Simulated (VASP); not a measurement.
# CsMgF3 (P4/mmm) in VASP: notebook, part 3 of 3

VASP 6.6.1. Earlier steps stand in the parts before.

## (6) Single point, PBEsol (strain +0.1000 x Voigt [0, 0, 1, 0, 0, 0])

File INCAR:

```
ALGO     = Normal         # electronic algorithm
EDIFF    = 1E-6           # SCF threshold, eV
ENCUT    = 520            # plane-wave cutoff, eV
GGA      = PS             # functional
ISIF     = 2              # what is computed and relaxed
ISMEAR   = 0              # smearing method
LASPH    = T              # aspherical terms in the spheres
LCHARG   = F              # write CHGCAR
LREAL    = F              # projectors in reciprocal space
LWAVE    = F              # write WAVECAR
NBANDS   = 24             # bands
NELM     = 80             # most SCF steps
PREC     = Accurate       # precision mode
SIGMA    = 0.05           # smearing width, eV
```

File KPOINTS:

```
k-points
0
Gamma
  6 6 6
```

File POSCAR:

```
CsMgF3
1.0
    4.2523070000      0.0000000000      0.0000000000
    0.0000000000      4.2523070000      0.0000000000
    0.0000000000      0.0000000000      4.6775377000
Cs Mg F
1 1 3
Direct
    0.0000000000      0.0000000000      0.0000000000
    0.5000000000      0.5000000000      0.5000000000
    0.0000000000      0.5000000000      0.5000000000
    0.5000000000      0.0000000000      0.5000000000
    0.5000000000      0.5000000000      0.0000000000
```

Potentials or basis: VASP PAW PBE potentials, release 64 (Cs_sv, Mg, F).

Run with:

```sh
$ cat potpaw_PBE.64/Cs_sv/POTCAR potpaw_PBE.64/Mg/POTCAR potpaw_PBE.64/F/POTCAR > POTCAR
$ mpirun -np 1 vasp_std > vasp.out
```

OUTCAR:

```text
EDIFF = 1E-6
   ENCUT = 520
   GGA = PS
   ISIF = 2
   ISMEAR = 0
   LASPH = T
   LREAL = F
   NELM = 80
   PREC = Accurate

 ion  position               nearest neighbor table
   1  0.000  0.000  0.000-
   2  0.500  0.500  0.500-   3 2.13   4 2.13   4 2.13   3 2.13   5 2.34   5 2.34
   3  0.000  0.500  0.500-   2 2.13   2 2.13
   4  0.500  0.000  0.500-   2 2.13   2 2.13
   5  0.500  0.500  0.000-   2 2.34   2 2.34

  LATTYP: Found a simple tetragonal cell.
 ALAT       =     4.2523070000
 C/A-ratio  =     1.1000000000

  Lattice vectors:

 A1 = (   4.2523070000,   0.0000000000,   0.0000000000)
 A2 = (   0.0000000000,   4.2523070000,   0.0000000000)
 A3 = (   0.0000000000,   0.0000000000,   4.6775377000)

Analysis of symmetry for initial positions (statically):
=====================================================================
 Subroutine PRICEL returns:
 Original cell was already a primitive cell.

 Routine SETGRP: Setting up the symmetry group for a
[... 169 lines left out ...]
  ext. energy  EPLUGINS =         0.00000000
  ---------------------------------------------------
  free energy    TOTEN  =       -24.27503331 eV

  energy without entropy =      -24.27503331  energy(sigma->0) =      -24.27503331

 E-fermi :  -1.2931     XC(G=0):  -9.4064

 val. band max:       -1.5608573839   @ k =   0.5000   0.5000   0.5000
 cond. band min:       4.1061215291   @ k =   0.0000   0.0000   0.0000
 fundamental gap:      5.6669789130
 Fermi energy:        -1.2931234546

 k-point     1 :       0.0000    0.0000    0.0000
  band No.  band energies     occupation
      1     -21.4010      2.00000
      2     -20.9941      2.00000
      3     -20.6348      2.00000
      4     -18.6364      2.00000
      5      -6.0590      2.00000
      6      -5.7943      2.00000
[... 637 lines left out ...]
     23      11.2920      0.00000
     24      11.7428      0.00000

 [... further k-points ...]
[... 5 lines left out ...]
  --------------------------------------------------------------------------------------
  -------------------------------------------------------------------------------------
  Total       -3.4137363     -3.4137363     -4.3706799      0.0000000      0.0000000     -0.0000000
  in kB      -64.6657080    -64.6657080    -82.7928937      0.0000000      0.0000000     -0.0000000
  external PRESSURE =     -70.7081032 kB  Pullay stress =       0.0000000 kB

 VOLUME and BASIS-vectors are now :
 -----------------------------------------------------------------------------
  energy-cutoff  :      520.00
  volume of cell :       84.58
      direct lattice vectors                 reciprocal lattice vectors
     4.252307000  0.000000000  0.000000000     0.235166464  0.000000000  0.000000000
     0.000000000  4.252307000  0.000000000     0.000000000  0.235166464  0.000000000
     0.000000000  0.000000000  4.677537700     0.000000000  0.000000000  0.213787694

 POSITION                                       TOTAL-FORCE (eV/Angst)
 -----------------------------------------------------------------------------------
      0.00000      0.00000      0.00000         0.000000      0.000000      0.000000
      2.12615      2.12615      2.33877         0.000000      0.000000      0.000000
      0.00000      2.12615      2.33877         0.000000      0.000000      0.000000
      2.12615      0.00000      2.33877         0.000000      0.000000      0.000000
      2.12615      2.12615      0.00000         0.000000      0.000000      0.000000
 -----------------------------------------------------------------------------------
    total drift:                                0.000000     -0.000000     -0.000000

  FREE ENERGIE OF THE ION-ELECTRON SYSTEM (eV)
  ---------------------------------------------------
  free  energy   TOTEN  =       -24.2750333057 eV

  energy  without entropy=      -24.2750333057  energy(sigma->0) =      -24.27503331
```

stdout:

```text
POSCAR found type information on POSCAR CsMgF
 POSCAR found :  3 types and       5 ions
 scaLAPACK will be used
 -----------------------------------------------------------------------------
|                                                                             |
|                                                                             |
|     You enforced a specific xc type in the INCAR file but a different       |
|     I HOPE YOU KNOW WHAT YOU ARE DOING!                                     |
|                                                                             |
 -----------------------------------------------------------------------------

 LDA part: xc-table for (Slater+PW92), standard interpolation
 POSCAR, INCAR and KPOINTS ok, starting setup
 FFT: planning ... GRIDC
 FFT: planning ... GRID_SOFT
 FFT: planning ... GRID
 WAVECAR not read
 entering main loop
```

Wall time 21 s (1 thread of Intel Xeon 6975P-C (Granite Rapids), shared host); peak memory 0.23 GiB.

What came out:

| Item | Value |
| --- | --- |
| Free energy | -24.2750 eV |
| Pressure | -7.1 GPa |
| Band gap on the k mesh | 5.67 eV (least direct gap 5.77 eV) |

Stress tensor (GPa, compression positive):
```
-6.47  0.00  0.00
 0.00 -6.47  0.00
 0.00  0.00 -8.28
```

Caveat: the cell differs from its parent crystal (strain +0.1000 x Voigt [0, 0, 1, 0, 0, 0]); the cell stands under tension; the PAW data sets were made with another functional, which shifts forces and pressure a little; spin-orbit coupling is left out, which moves the levels of the heavy elements. A k mesh can miss the band edges.

## (7) Overview

```csv
cell,gap on the mesh (eV),pressure (GPa)
"a = 4.252, b = 4.252, c = 3.827 Å, 5 atoms",6.94,5.1
"a = 4.252, b = 4.252, c = 3.933 Å, 5 atoms",6.87,2.2
"a = 4.252, b = 4.252, c = 4.571 Å, 5 atoms",5.90,-6.5
"a = 4.252, b = 4.252, c = 4.624 Å, 5 atoms",5.78,-6.8
"a = 4.252, b = 4.252, c = 4.678 Å, 5 atoms",5.67,-7.1
```

Alike in all rows: task single point; level PBEsol; potentials or basis VASP PAW PBE potentials, release 64 (Cs_sv, Mg, F); no spin polarisation; k mesh 6 × 6 × 6; cutoff (eV) 520; smearing gaussian 0.05 eV.

Caveats: the PAW data sets were made with another functional, which shifts forces and pressure a little; spin-orbit coupling is left out, which moves the levels of the heavy elements; the cell stands under tension (at least some runs); the stress differs along the axes, from 2 to 11 GPa (at least some runs); the stress differs along the axes, from 0 to 6 GPa (at least some runs).

Absolute energies hang on the potentials; compare differences alone.
